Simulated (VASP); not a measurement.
# Co2Pd (P-3m1) in VASP: notebook, part 2 of 2

VASP 6.6.1.

## 4. Single point, PBEsol, collinear spin, ferromagnetic start

This run uses another cell than the first one, of 12.44 Å³/atom.

INCAR reads:

```
ALGO = Normal ; EDIFF = 1E-7
ENCUT = 520 ; GGA = PS
ISIF = 2 ; ISMEAR = -1
ISPIN = 2 ; LASPH = T
LCHARG = F ; LMAXMIX = 4
LORBIT = 11 ; LREAL = F
LWAVE = F ; MAGMOM = 0 2 2
NBANDS = 25 ; NELM = 150
PREC = Accurate ; SIGMA = 0.05
```

KPOINTS reads:

```
k-points
0
Gamma
  12 12 4
```

POSCAR reads:

```
Co2Pd
1.0
    2.6202257601      0.0000000000      0.0000000000
   -1.3101128801      2.2691820720      0.0000000000
    0.0000000000      0.0000000000      6.2769310174
Pd Co
1 2
Direct
    0.0000000000      0.0000000000      0.0000000000
    0.6666666667      0.3333333333      0.3497780000
    0.3333333333      0.6666666667      0.6502220000
```

Command:

```
cat potpaw_PBE.64/Pd/POTCAR potpaw_PBE.64/Co/POTCAR > POTCAR
mpirun -np 1 vasp_std > vasp.out
```

It took 58 s on 1 thread of Intel Xeon 6975P-C (Granite Rapids), shared host; peak memory 0.23 GiB.

It converged, with:

- Free energy: -21.1649 eV
- Pressure: -7.4 GPa
- Largest force: 0.028 eV/Å
- Net moment: 3.74 μB per cell
- Site moments: Pd +0.20; Co +1.79 μB
- Valence electrons inside the program's atomic spheres: Pd 9.66; Co 8.12

Forces on the atoms (eV/Å):
```
Pd   0.000  0.000  0.000
Co   0.000  0.000  0.028
Co   0.000  0.000 -0.028
```

Stress tensor (GPa, compression positive):
```
-7.65  0.00  0.00
 0.00 -7.65  0.00
 0.00  0.00 -6.89
```

Levels at points of the mesh, in eV from the Fermi level:
Spin up:
| k point | band 14 | band 15 | band 16 | band 17 | band 18 | band 19 |
| --- | --- | --- | --- | --- | --- | --- |
| (0.00, 0.00, 0.00) | -1.69 | -1.17 | -1.17 | -1.11 | -1.11 | 10.74 |
| (0.50, 0.00, 0.00) | -0.59 | 0.01 | 1.66 | 1.97 | 2.61 | 6.50 |
| (0.00, 0.00, 0.50) | -1.65 | -1.65 | -0.67 | -0.67 | 0.27 | 6.41 |
| (0.50, 0.00, 0.50) | -0.78 | -0.11 | 0.01 | 2.39 | 2.84 | 6.18 |
Spin down:
| k point | band 9 | band 10 | band 11 | band 12 | band 13 | band 14 | band 15 | band 16 |
| --- | --- | --- | --- | --- | --- | --- | --- | --- |
| (0.00, 0.00, 0.00) | -1.46 | -0.91 | -0.91 | -0.54 | -0.44 | -0.44 | 0.27 | 0.27 |
| (0.50, 0.00, 0.00) | -0.86 | -0.77 | 0.17 | 0.92 | 0.94 | 1.00 | 1.15 | 2.49 |
| (0.00, 0.00, 0.50) | -0.91 | -0.91 | -0.89 | -0.71 | -0.71 | 0.20 | 0.20 | 0.36 |
| (0.50, 0.00, 0.50) | -0.54 | -0.40 | 0.08 | 0.19 | 0.63 | 0.81 | 0.93 | 1.06 |

Caveat: the cell stands under tension; the PAW data sets were made with another functional, which shifts forces and pressure a little.

## 5. Single point, PBEsol, collinear spin, ferromagnetic start

This run uses another cell than the first one, of 12.69 Å³/atom.

INCAR reads:

```
SYSTEM = Co2Pd
PREC = Accurate ; ENCUT = 520
EDIFF = 1E-7 ; ISMEAR = -1
SIGMA = 0.05 ; LREAL = .False.
LASPH = .True. ; NELM = 150
ALGO = Normal ; ISIF = 2
LWAVE = .False. ; LCHARG = .False.
ISPIN = 2 ; MAGMOM = 0 2 2
LORBIT = 11 ; LMAXMIX = 4
GGA = PS ; NBANDS = 25
```

KPOINTS reads:

```
regular mesh
0
Gamma
  12 12 4
  0 0 0
```

POSCAR reads:

```
Co2Pd
1.0
    2.6379305253      0.0000000000      0.0000000000
   -1.3189652627      2.2845148484      0.0000000000
    0.0000000000      0.0000000000      6.3193440000
Pd Co
1 2
Direct
    0.0000000000      0.0000000000      0.0000000000
    0.6666666667      0.3333333333      0.3497780000
    0.3333333333      0.6666666667      0.6502220000
```

Command:

```
cat potpaw_PBE.64/Pd/POTCAR potpaw_PBE.64/Co/POTCAR > POTCAR
mpirun -np 1 vasp_std > vasp.out
```

Wall time 58 s (1 thread of Intel Xeon 6975P-C (Granite Rapids), shared host); peak memory 0.24 GiB.

Results (log left out):

| Property | Result |
| --- | --- |
| Free energy | -21.1217 eV |
| Pressure | -10.9 GPa |
| Largest force | 0.060 eV/Å |
| Net moment | 3.77 μB per cell |
| Site moments | Pd +0.21; Co +1.80 μB |
| Valence electrons inside the program's atomic spheres | Pd 9.61; Co 8.08 |

Forces on the atoms (eV/Å):
```
Pd   0.000  0.000  0.000
Co   0.000  0.000  0.060
Co   0.000  0.000 -0.060
```

Stress tensor (GPa, compression positive):
```
-11.09   0.00   0.00
  0.00 -11.09   0.00
  0.00   0.00 -10.42
```

Levels at points of the mesh, in eV from the Fermi level:
Spin up:
| k point | band 12 | band 13 | band 14 | band 15 | band 16 | band 17 | band 18 | band 19 | band 20 | band 21 |
| --- | --- | --- | --- | --- | --- | --- | --- | --- | --- | --- |
| (0.00, 0.00, 0.00) | -1.96 | -1.69 | -1.69 | -1.19 | -1.19 | -1.09 | -1.09 | 10.58 | 10.99 | 17.85 |
| (0.50, 0.00, 0.00) | -1.05 | -0.63 | -0.63 | 0.00 | 1.61 | 1.92 | 2.59 | 6.36 | 7.46 | 9.51 |
| (0.00, 0.00, 0.50) | -1.78 | -1.78 | -1.63 | -1.63 | -0.69 | -0.69 | 0.29 | 6.24 | 16.38 | 17.75 |
| (0.50, 0.00, 0.50) | -1.10 | -0.94 | -0.81 | -0.09 | -0.01 | 2.34 | 2.77 | 6.02 | 9.60 | 11.19 |
Spin down:
| k point | band 9 | band 10 | band 11 | band 12 | band 13 | band 14 | band 15 | band 16 |
| --- | --- | --- | --- | --- | --- | --- | --- | --- |
| (0.00, 0.00, 0.00) | -1.40 | -0.87 | -0.87 | -0.52 | -0.42 | -0.42 | 0.27 | 0.27 |
| (0.50, 0.00, 0.00) | -0.83 | -0.73 | 0.16 | 0.91 | 0.92 | 0.98 | 1.12 | 2.44 |
| (0.00, 0.00, 0.50) | -0.88 | -0.88 | -0.85 | -0.68 | -0.68 | 0.21 | 0.21 | 0.38 |
| (0.50, 0.00, 0.50) | -0.51 | -0.38 | 0.10 | 0.18 | 0.63 | 0.79 | 0.91 | 1.04 |

Caveat: the cell stands under tension; the PAW data sets were made with another functional, which shifts forces and pressure a little.

## 6. Single point, PBEsol, collinear spin, ferromagnetic start

This run uses another cell than the first one, of 12.69 Å³/atom.

INCAR reads:

```
PREC = Accurate
ENCUT = 520
EDIFF = 1E-6
ISMEAR = -1
SIGMA = 0.05
LREAL = F
LASPH = T
NELM = 150
ALGO = Normal
ISIF = 2
LWAVE = F
LCHARG = F
ISPIN = 2
MAGMOM = 0 2 2
LORBIT = 11
LMAXMIX = 4
GGA = PS
NBANDS = 25
```

KPOINTS reads:

```
regular mesh
0
Gamma
  12 12 4
```

POSCAR is that of step 5.

Potentials or basis: VASP PAW PBE potentials, release 64 (Pd, Co).

Command:

```
cat potpaw_PBE.64/Pd/POTCAR potpaw_PBE.64/Co/POTCAR > POTCAR
mpirun -np 1 vasp_std > vasp.out
```

Run time: 56 s. Hardware: 1 thread of Intel Xeon 6975P-C (Granite Rapids), shared host; peak memory 0.24 GiB.

Results (log left out):

```yaml
Free_energy: -21.1217 eV
Pressure: -10.9 GPa
Largest_force: 0.060 eV/Å
Net_moment: 3.77 μB per cell
Site_moments: Pd +0.21; Co +1.80 μB
Valence_electrons_inside_the_program's_atomic_spheres: Pd 9.61; Co 8.08
```

Forces in eV/Å, atoms in the order of the input:
```
Pd   0.000  0.000  0.000
Co   0.000  0.000  0.060
Co   0.000  0.000 -0.060
```

Stress tensor (GPa, compression positive):
```
-11.10   0.00   0.00
  0.00 -11.10   0.00
  0.00   0.00 -10.42
```

Levels at points of the mesh, in eV from the Fermi level:
Spin up:
| k point | band 14 | band 15 | band 16 | band 17 | band 18 | band 19 |
| --- | --- | --- | --- | --- | --- | --- |
| (0.00, 0.00, 0.00) | -1.69 | -1.19 | -1.19 | -1.09 | -1.09 | 10.58 |
| (0.50, 0.00, 0.00) | -0.63 | 0.00 | 1.61 | 1.92 | 2.59 | 6.36 |
| (0.00, 0.00, 0.50) | -1.63 | -1.63 | -0.69 | -0.69 | 0.29 | 6.24 |
| (0.50, 0.00, 0.50) | -0.81 | -0.09 | -0.01 | 2.34 | 2.77 | 6.02 |
Spin down:
```csv
k point,band 8,band 9,band 10,band 11,band 12,band 13,band 14,band 15,band 16,band 17
"(0.00, 0.00, 0.00)",-1.55,-1.40,-0.87,-0.87,-0.52,-0.42,-0.42,0.27,0.27,0.75
"(0.50, 0.00, 0.00)",-1.40,-0.83,-0.73,0.16,0.91,0.92,0.98,1.12,2.44,2.56
"(0.00, 0.00, 0.50)",-1.41,-0.88,-0.88,-0.85,-0.68,-0.68,0.21,0.21,0.38,0.95
"(0.50, 0.00, 0.50)",-0.65,-0.51,-0.38,0.10,0.18,0.63,0.79,0.91,1.04,3.18
```

Caveat: the cell stands under tension; the PAW data sets were made with another functional, which shifts forces and pressure a little.

## 7. The runs side by side

| cell | gap on the mesh (eV) | pressure (GPa) | moment (μB) | largest force (eV/Å) |
| --- | --- | --- | --- | --- |
| a = 2.584, b = 2.584, c = 6.190 Å, angles 90.0, 90.0, 120.0°, 3 atoms | none | 1.1 | 3.67 | 0.04 |
| a = 2.602, b = 2.602, c = 6.234 Å, angles 90.0, 90.0, 120.0°, 3 atoms | none | -3.4 | 3.70 | - |
| a = 2.620, b = 2.620, c = 6.277 Å, angles 90.0, 90.0, 120.0°, 3 atoms | none | -7.4 | 3.74 | 0.03 |
| a = 2.638, b = 2.638, c = 6.319 Å, angles 90.0, 90.0, 120.0°, 3 atoms | none | -10.9 | 3.77 | 0.06 |

Alike in all rows: task single point; level PBEsol; potentials or basis VASP PAW PBE potentials, release 64 (Pd, Co); spin collinear, ferromagnetic start; k mesh 12 × 12 × 4; cutoff (eV) 520; smearing fermi-dirac 0.05 eV.

Caveats: the PAW data sets were made with another functional, which shifts forces and pressure a little; the cell stands under tension (at least some runs).

Total energies depend on the potentials used, so only differences within one code and one set of settings carry meaning.
